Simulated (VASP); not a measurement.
**CrAgSe2: input slips in a band-gap run and what they do**

Some runs for the gap of CrAgSe2 get a fault in the input on purpose. Which of them show, and how? The starting structure is a measured crystal structure from the Crystallography Open Database. The atoms were first relaxed with LDA+U (Ag d 5 eV, Cr d 3.7 eV) in that cell, in a run that isn't shown, and the relaxed structure is the one below.

Main program and level: VASP 6.6.1; Kohn-Sham DFT with plane waves and PAW; LDA.

**1. Starting point**

It takes space group R3m (No. 160, trigonal). The conventional cell has a = 3.681 Å, b = 3.681 Å, c = 21.210 Å, α = 90.00°, β = 90.00°, γ = 120.00°. Ag has 4 Se at 2.53 to 2.73 Å nearest. Se has 3 Cr at 2.58 Å and 3 Ag at 2.73 Å nearest. Nearest to Se lie 3 Cr at 2.52 to 2.53 Å and 1 Ag at 2.53 Å. Cr has 6 Se at 2.52 to 2.58 Å nearest. Farther neighbours and most contacts between anions are not listed. That group holds within 0.01 Å; judged at 0.001 Å it is Cm (No. 8).

Structure file:

```
Ag Se Cr
1.0
     1.84045    1.06258    7.07000
    -1.84045    1.06258    7.07000
     0.00000   -4.25034   14.14000
Ag Se Cr
2 4 2
Direct
  0.84972 0.84972 0.42511
  0.84972 0.84972 0.92511
  0.26455 0.26455 0.13140
  0.26455 0.26455 0.63140
  0.73002 0.73002 0.36607
  0.73002 0.73002 0.86607
  0.99992 0.99992 0.99951
  0.99992 0.99992 0.49951
```

**2. Reference bands**

The input, INCAR:

```
SYSTEM = CrAgSe2
PREC = Accurate
ENCUT = 350
EDIFF = 1E-06
NELM = 100
ISMEAR = 0
SIGMA = 0.03
LREAL = .FALSE.
ALGO = Normal
GGA = CA
NBANDS = 59
ISPIN = 2
MAGMOM = 0 0 0 0 0 0 3 -3
LASPH = .TRUE.
LMAXMIX = 4
LORBIT = 11
LWAVE = .FALSE.
LCHARG = .FALSE.
KPAR = 8
```

The input, POSCAR:

```
CrAgSe2
1.0
    1.8404500000      1.0625843029      7.0700000000
   -1.8404500000      1.0625843029      7.0700000000
    0.0000000000     -4.2503372118     14.1400000000
Ag Se Cr
2 4 2
Direct
    0.8497184394      0.8497184394      0.4251139231
    0.8497184394      0.8497184394      0.9251139231
    0.2645485315      0.2645485315      0.1314033836
    0.2645485315      0.2645485315      0.6314033836
    0.7300168071      0.7300168071      0.3660724392
    0.7300168071      0.7300168071      0.8660724392
    0.9999162220      0.9999162220      0.9995102541
    0.9999162220      0.9999162220      0.4995102541
```

The input, KPOINTS:

```
Automatic mesh
0
Gamma
8 8 4
0 0 0
```

The input, KPOINTS_OPT:

```
Line mode
8
Line-mode
Reciprocal
  0.00000000   0.00000000   0.00000000 GAMMA
 -0.50000000  -0.50000000   0.00000000 Y

 -0.50000000  -0.50000000   0.00000000 Y
  0.54155949   0.54155949   2.37880476 F

  0.54155949   0.54155949   2.37880476 F
 -0.50000000  -0.50000000  -0.50000000 L

 -0.50000000  -0.50000000  -0.50000000 L
 -0.26129426  -0.73870574  -0.50000000 I

  0.26129426  -0.26129426  -0.50000000 I1
  0.00000000   0.00000000  -0.50000000 Z

  0.00000000   0.00000000  -0.50000000 Z
 -1.54155949  -1.54155949  -3.37880476 F1

 -0.50000000  -0.50000000   0.00000000 Y
 -0.34086284  -0.65913716   0.00000000 X1

  0.34086284  -0.34086284   0.00000000 X
  0.00000000   0.00000000   0.00000000 GAMMA

  0.00000000   0.00000000   0.00000000 GAMMA
  0.00000000  -0.50000000   0.00000000 N

  0.00000000  -0.50000000  -0.50000000 M
  0.00000000   0.00000000   0.00000000 GAMMA
```

PAW data sets: Ag, Se and Cr_pv (LDA family, release 64).

On the command line:

```console
$ mpirun -np 8 vasp_std
```

The program printed:

```text
[banner, memory and clock lines left out]
running    8 mpi-ranks, on    1 nodes
 distrk:  each k-point on    1 cores,    8 groups
 distr:  one band on    1 cores,    1 groups

 POSCAR found type information on POSCAR AgSeCr
 POSCAR found :  3 types and       8 ions
|                                                                             |
|           W    W    AA    RRRRR   N    N  II  N    N   GGGG   !!!           |
|           W    W   A  A   R    R  NN   N  II  NN   N  G    G  !!!           |
|           W    W  A    A  R    R  N N  N  II  N N  N  G       !!!           |
|           W WW W  AAAAAA  RRRRR   N  N N  II  N  N N  G  GGG   !            |
|           WW  WW  A    A  R   R   N   NN  II  N   NN  G    G                |
|           W    W  A    A  R    R  N    N  II  N    N   GGGG   !!!           |
|                                                                             |
|     For optimal performance we recommend to set                             |
|       NCORE = 2 up to number-of-cores-per-socket                            |
|     NCORE specifies how many cores store one orbital (NPAR=cpu/NCORE).      |
|     This setting can greatly improve the performance of VASP for DFT.       |
|     The default, NCORE=1 might be grossly inefficient on modern             |
|     multi-core architectures or massively parallel machines. Do your        |
|     Unfortunately you need to use the default for GW and RPA                |
|     calculations (for HF NCORE is supported but not extensively tested      |
|     yet).                                                                   |
|                                                                             |

 LDA part: xc-table for (Slater(with rela. corr.)+CA(PZ))
 , standard interpolation
|                                                                             |
|           W    W    AA    RRRRR   N    N  II  N    N   GGGG   !!!           |
|           W    W   A  A   R    R  NN   N  II  NN   N  G    G  !!!           |
|           W    W  A    A  R    R  N N  N  II  N N  N  G       !!!           |
|           W WW W  AAAAAA  RRRRR   N  N N  II  N  N N  G  GGG   !            |
|           WW  WW  A    A  R   R   N   NN  II  N   NN  G    G                |
|           W    W  A    A  R    R  N    N  II  N    N   GGGG   !!!           |
|                                                                             |
|     Your reciprocal lattice and k-lattice belong to different lattice       |
|     classes:                                                                |
|                                                                             |
|        The reciprocal lattice is base-centered monoclinic,                  |
|        whereas your k-lattice is rhombohedral (trigonal).                   |
|                                                                             |
|     Results are often still useful ...                                      |
|                                                                             |

 POSCAR, INCAR and KPOINTS ok, starting setup
 FFT: planning ... GRIDC
 FFT: planning ... GRID_SOFT
 FFT: planning ... GRID
 WAVECAR not read
 entering main loop
       N       E                     dE             d eps       ncg     rms          rms(c)
DAV:   1     0.473518357753E+03    0.47352E+03   -0.26999E+04 19872   0.838E+02
DAV:   2    -0.190278243741E+02   -0.49255E+03   -0.46430E+03 20038   0.257E+02
DAV:   3    -0.500175506263E+02   -0.30990E+02   -0.30441E+02 21413   0.707E+01
DAV:   4    -0.505247584133E+02   -0.50721E+00   -0.50349E+00 22568   0.888E+00
DAV:   5    -0.505384543076E+02   -0.13696E-01   -0.13640E-01 24878   0.139E+00    0.185E+01
DAV:   6    -0.528041918421E+02   -0.22657E+01   -0.28515E+01 20713   0.361E+01    0.284E+01
DAV:   7    -0.471829446563E+02    0.56212E+01   -0.45364E+01 21512   0.511E+01    0.110E+01
DAV:   8    -0.469561358618E+02    0.22681E+00   -0.15909E+00 21540   0.603E+00    0.569E+00
DAV:   9    -0.468226654778E+02    0.13347E+00   -0.44065E-01 21510   0.450E+00    0.164E+00
DAV:  10    -0.468355783363E+02   -0.12913E-01   -0.53449E-02 21407   0.990E-01    0.723E-01
DAV:  11    -0.468322453536E+02    0.33330E-02   -0.42140E-03 21136   0.498E-01    0.346E-01
DAV:  12    -0.468323469989E+02   -0.10165E-03   -0.17339E-03 21331   0.261E-01    0.102E-01
DAV:  13    -0.468324153279E+02   -0.68329E-04   -0.19445E-04 21662   0.600E-02    0.447E-02
DAV:  14    -0.468324214525E+02   -0.61245E-05   -0.14591E-05 21681   0.200E-02    0.244E-02
DAV:  15    -0.468324226739E+02   -0.12214E-05   -0.21309E-06 16561   0.771E-03    0.775E-03
DAV:  16    -0.468324224122E+02    0.26174E-06   -0.10600E-06 10647   0.698E-03
   1 F= -.46832422E+02 E0= -.46832422E+02  d E =-.107338E-11  mag=    -0.0000
 Start KPOINTS_OPT (optional k-point list driver)
k-point batch [1-78\80]
       N       E                     dE             ncg
DAV:   1     0.776509628136E+04   -0.60074E+05    19992
DAV:   2    -0.302831879444E+05   -0.38048E+05    20014
DAV:   3    -0.326047296521E+05   -0.23215E+04    22161
DAV:   4    -0.326416207582E+05   -0.36891E+02    22535
DAV:   5    -0.326423953159E+05   -0.77456E+00    23984
DAV:   6    -0.326424069431E+05   -0.11627E-01    20464
DAV:   7    -0.326424071287E+05   -0.18551E-03    21410
DAV:   8    -0.326424071344E+05   -0.57592E-05    16606
DAV:   9    -0.326424071349E+05   -0.44204E-06    15809
k-point batch [79-80\80]
       N       E                     dE             ncg
DAV:   1     0.686993878731E+05    0.20934E+02      504
DAV:   2     0.677189298034E+05   -0.98046E+03      513
DAV:   3     0.676571201602E+05   -0.61810E+02      568
DAV:   4     0.676561025394E+05   -0.10176E+01      592
DAV:   5     0.676560802758E+05   -0.22264E-01      616
DAV:   6     0.676560800184E+05   -0.25740E-03      525
DAV:   7     0.676560800127E+05   -0.57451E-05      552
DAV:   8     0.676560800125E+05   -0.21394E-06      445
```

Elapsed: 5.2 min, on 8 MPI ranks of Intel Xeon 6975P-C (Granite Rapids), shared host; peak memory 9.6 GiB; 42 min of CPU time.

The logs omit lines about the potential files and the build; timing stands in the text.

Parts of OUTCAR (step 2):

```text
ion  position               nearest neighbor table
   1  0.850  0.850  0.425-   5 2.53   4 2.73   4 2.73   3 2.73   8 3.18
   2  0.850  0.850  0.925-   6 2.53   3 2.73   3 2.73   4 2.73   7 3.18
   3  0.265  0.265  0.131-   7 2.58   7 2.58   8 2.58   2 2.73   2 2.73   1 2.73
   4  0.265  0.265  0.631-   8 2.58   8 2.58   7 2.58   1 2.73   1 2.73   2 2.73
   5  0.730  0.730  0.366-   8 2.52   8 2.52   1 2.53   7 2.53
   6  0.730  0.730  0.866-   7 2.52   7 2.52   2 2.53   8 2.53
   7  1.000  1.000  1.000-   6 2.52   6 2.52   5 2.53   3 2.58   3 2.58   4 2.58   2 3.18
   8  1.000  1.000  0.500-   5 2.52   5 2.52   6 2.53   4 2.58   4 2.58   3 2.58   1 3.18

  LATTYP: Found a base centered monoclinic cell.
 ALAT       =    14.2988090974
 B/A-ratio  =     0.2574270329
 C/A-ratio  =     0.4458767002
 COS(beta)  =    -0.1486255667

 Subroutine GETGRP returns: Found  2 space group operations
 (whereof  2 operations were pure point group operations)

The static configuration has the point symmetry C_1h.

 Found     78 irreducible k-points:

   k-points           NKPTS =     78   k-points in BZ     NKDIM =     78   number of bands    NBANDS=     59

   dimension x,y,z NGX =    48 NGY =   48 NGZ =   90
   dimension x,y,z NGXF=    96 NGYF=   96 NGZF=  180

   ENCUT  =  350.0 eV  25.72 Ry    5.07 a.u.  11.26 11.26 22.52*2*pi/ulx,y,z

   NELECT =      70.0000    total number of electrons

 k-points in reciprocal lattice and weights: Automatic mesh
   0.00000000  0.00000000  0.00000000       0.004
   0.12500000  0.00000000 -0.00000000       0.016
   0.25000000  0.00000000 -0.00000000       0.016
   0.37500000  0.00000000 -0.00000000       0.016
   0.50000000  0.00000000 -0.00000000       0.008
   0.12500000  0.12500000 -0.00000000       0.008
   0.25000000  0.12500000 -0.00000000       0.016
   0.37500000  0.12500000 -0.00000000       0.016
   0.50000000  0.12500000 -0.00000000       0.016
[...]
-0.37500000  0.37500000  0.50000000       0.008
   0.50000000  0.50000000  0.50000000       0.004

 average (electrostatic) potential at core
       1 -73.8046       2 -73.8046       3 -59.4435       4 -59.4435       5 -59.2218
       6 -59.2218       7 -71.7919       8 -71.7919

 E-fermi :   5.2693

 spin component 1
 k-point     1 :       0.0000    0.0000    0.0000
  band No.  band energies     occupation
    ...
     31       3.9699      1.00000
     32       4.1709      1.00000
     33       4.1737      1.00000
     34       5.1343      1.00000
     35       5.1419      1.00000
     36       5.7508      0.00000
     37       5.9855      0.00000
     38       6.0783      0.00000
     39       6.5114      0.00000
     40       6.8664      0.00000
    ...

 k-point     2 :       0.1250    0.0000   -0.0000
  band No.  band energies     occupation
    ...
     31       4.0011      1.00000
     32       4.0727      1.00000
     33       4.3382      1.00000
     34       4.5297      1.00000
     35       5.0388      1.00000
     36       5.7524      0.00000
     37       6.0377      0.00000
     38       6.2371      0.00000
     39       6.6368      0.00000
     40       6.8521      0.00000
    ...

 k-point     3 :       0.2500    0.0000   -0.0000
  band No.  band energies     occupation
    ...
     31       3.7514      1.00000
     32       4.0178      1.00000
     33       4.2578      1.00000
     34       4.4752      1.00000
     35       4.8391      1.00000
     36       5.5462      0.00000
     37       6.2746      0.00000
     38       6.4247      0.00000
     39       6.5354      0.00000
     40       6.6874      0.00000
    ...

 k-point     4 :       0.3750    0.0000   -0.0000
  band No.  band energies     occupation
    ...
     31       3.4836      1.00000
     32       3.6486      1.00000
     33       4.1181      1.00000
     34       4.3440      1.00000
     35       4.4768      1.00000
     36       5.7648      0.00000
     37       6.1826      0.00000
     38       6.4756      0.00000
     39       6.6344      0.00000
     40       6.7948      0.00000
    ...

 k-point     5 :       0.5000    0.0000   -0.0000
  band No.  band energies     occupation
    ...
     31       3.2878      1.00000
     32       3.7250      1.00000
     33       4.0898      1.00000
     34       4.1357      1.00000
     35       4.2871      1.00000
     36       5.7159      0.00000
     37       6.0552      0.00000
     38       6.6666      0.00000
     39       6.7714      0.00000
     40       6.8228      0.00000
    ...

 k-point     6 :       0.1250    0.1250   -0.0000
  band No.  band energies     occupation
    ...
     31       3.8019      1.00000
     32       4.1299      1.00000
     33       4.1805      1.00000
     34       4.7002      1.00000
     35       5.0114      1.00000
     36       5.6814      0.00000
     37       5.9743      0.00000
     38       6.3084      0.00000
     39       6.5033      0.00000
     40       7.0680      0.00000
    ...

  Total       -5.3161817     -6.4410267     -7.7756573      0.0000000     -0.1742039      0.0000000
  in kB      -51.3360351    -62.1981692    -75.0861117      0.0000000     -1.6822111      0.0000000
  external PRESSURE =     -62.8734387 kB  Pullay stress =       0.0000000 kB

  energy-cutoff  :      350.00
  volume of cell :      165.92
      direct lattice vectors                 reciprocal lattice vectors
     1.840450000  1.062584303  7.070000000     0.271672689  0.156850300  0.047147572
    -1.840450000  1.062584303  7.070000000    -0.271672689  0.156850300  0.047147572
     0.000000000 -4.250337212 14.140000000     0.000000000 -0.156850300  0.023573786

 POSITION                                       TOTAL-FORCE (eV/Angst)
 -----------------------------------------------------------------------------------
      0.00000     -0.00108     18.02613         0.000000     -0.004718     -0.002216
      0.00000     -2.12625     25.09613         0.000000     -0.004718     -0.002216
      0.00000      0.00370      5.59876         0.000000      0.011400      0.393043
      0.00000     -2.12147     12.66876         0.000000      0.011400      0.393043
      0.00000     -0.00452     15.49870         0.000000     -0.016516     -0.374467
      0.00000     -2.12969     22.56870         0.000000     -0.016516     -0.374467
      0.00000     -2.12327     28.27189         0.000000      0.009835     -0.016360
      0.00000      0.00190     21.20189         0.000000      0.009835     -0.016360
 -----------------------------------------------------------------------------------
    total drift:                               -0.000000      0.000207      0.001705

  FREE ENERGIE OF THE ION-ELECTRON SYSTEM (eV)
  ---------------------------------------------------
  free  energy   TOTEN  =       -46.8324224122 eV

  energy  without entropy=      -46.8324224122  energy(sigma->0) =      -46.83242241

 total charge
# of ion       s       p       d       tot
------------------------------------------
    1        0.343   0.241   9.229   9.814
    2        0.343   0.241   9.229   9.814
    3        1.453   2.360   0.046   3.859
    4        1.453   2.360   0.046   3.859
    5        1.449   2.363   0.044   3.856
    6        1.449   2.363   0.044   3.856
    7        0.267   6.236   4.104  10.607
    8        0.267   6.236   4.104  10.607
--------------------------------------------------
tot          7.026  22.401  26.846  56.273

 magnetization (x)
# of ion       s       p       d       tot
------------------------------------------
    1       -0.000  -0.002  -0.003  -0.006
    2        0.000   0.002   0.003   0.006
    3       -0.001  -0.016   0.002  -0.015
    4        0.001   0.016  -0.002   0.015
    5        0.001   0.028  -0.004   0.026
    6       -0.001  -0.028   0.004  -0.026
    7        0.020   0.018   2.742   2.779
    8       -0.020  -0.018  -2.742  -2.779
--------------------------------------------------
tot          0.000   0.000   0.000   0.000

[... 1 further part left out ...]
```

Within 0.02 Å the cell has space group R3m; at a tight tolerance the distortion that goes with the magnetic order makes it Cm. Spin-orbit coupling is off here; it would split degenerate levels. The path was typed for another setting of this lattice: F, F1, X, X1 and Y lie outside the first zone, so these labels don't mark the standard points and true extrema may be missed. At this level the cell is under a tension of 6.3 GPa, so at these settings it is away from equilibrium.

The reference gap is 0.238 eV.

**3. Bands with a fixed density without a density file**

A slip made on purpose: a fixed density without a density file. Against step 2 the input has ICHARG = 11 (also changed: NELM).

Edit INCAR of step 2 so:

```diff
@@ -4,3 +4,3 @@
 EDIFF = 1E-06
-NELM = 100
+NELM = 60
 ISMEAR = 0
@@ -19 +19,2 @@
 KPAR = 8
+ICHARG = 11
```

POSCAR is that of step 2.

KPOINTS is that of step 2.

KPOINTS_OPT is that of step 2.

On the command line:

```console
$ mpirun -np 8 vasp_std
```

The program printed:

```text
[banner, memory and clock lines left out]
running    8 mpi-ranks, on    1 nodes
[...]
|                                                                             |
|           W    W    AA    RRRRR   N    N  II  N    N   GGGG   !!!           |
|           W    W   A  A   R    R  NN   N  II  NN   N  G    G  !!!           |
|           W    W  A    A  R    R  N N  N  II  N N  N  G       !!!           |
|           W WW W  AAAAAA  RRRRR   N  N N  II  N  N N  G  GGG   !            |
|           WW  WW  A    A  R   R   N   NN  II  N   NN  G    G                |
|           W    W  A    A  R    R  N    N  II  N    N   GGGG   !!!           |
|                                                                             |
|     For optimal performance we recommend to set                             |
|       NCORE = 2 up to number-of-cores-per-socket                            |
|     NCORE specifies how many cores store one orbital (NPAR=cpu/NCORE).      |
|     This setting can greatly improve the performance of VASP for DFT.       |
[...]
|                                                                             |

 POSCAR, INCAR and KPOINTS ok, starting setup
[...]
WARNING: CHGCAR is incomplete
|                                                                             |
|     EEEEEEE  RRRRRR   RRRRRR   OOOOOOO  RRRRRR      ###     ###     ###     |
|     E        R     R  R     R  O     O  R     R     ###     ###     ###     |
|     E        R     R  R     R  O     O  R     R     ###     ###     ###     |
|     EEEEE    RRRRRR   RRRRRR   O     O  RRRRRR       #       #       #      |
|     E        R   R    R   R    O     O  R   R                               |
|     E        R    R   R    R   O     O  R    R      ###     ###     ###     |
|     EEEEEEE  R     R  R     R  OOOOOOO  R     R     ###     ###     ###     |
|                                                                             |
|     ERROR: charge density could not be read from file CHGCAR for            |
|     ICHARG>10                                                               |
|                                                                             |
|       ---->  I REFUSE TO CONTINUE WITH THIS SICK JOB ... BYE!!! <----       |
|                                                                             |

1
1
1
1
1
1
1
1
```

The job ended after 7.6 s (8 MPI ranks).

VASP stopped with this message: “ERROR: charge density could not be read from file CHGCAR for ICHARG>10”.

(Continued in part 2 of 2.)

[Lines on the potential files, build, host, timing and source positions are cut from VASP's logs without a mark.]

[Logs are printed without paths, hosts, clocks, repeated set-up lines and the standing remarks that a program may print on its own settings, such as how far it seeks lower states.]

[Hosts, paths, dates, database ids (printed as entryN), source tags and the programs' standing remarks are cut or masked in the printed files.]
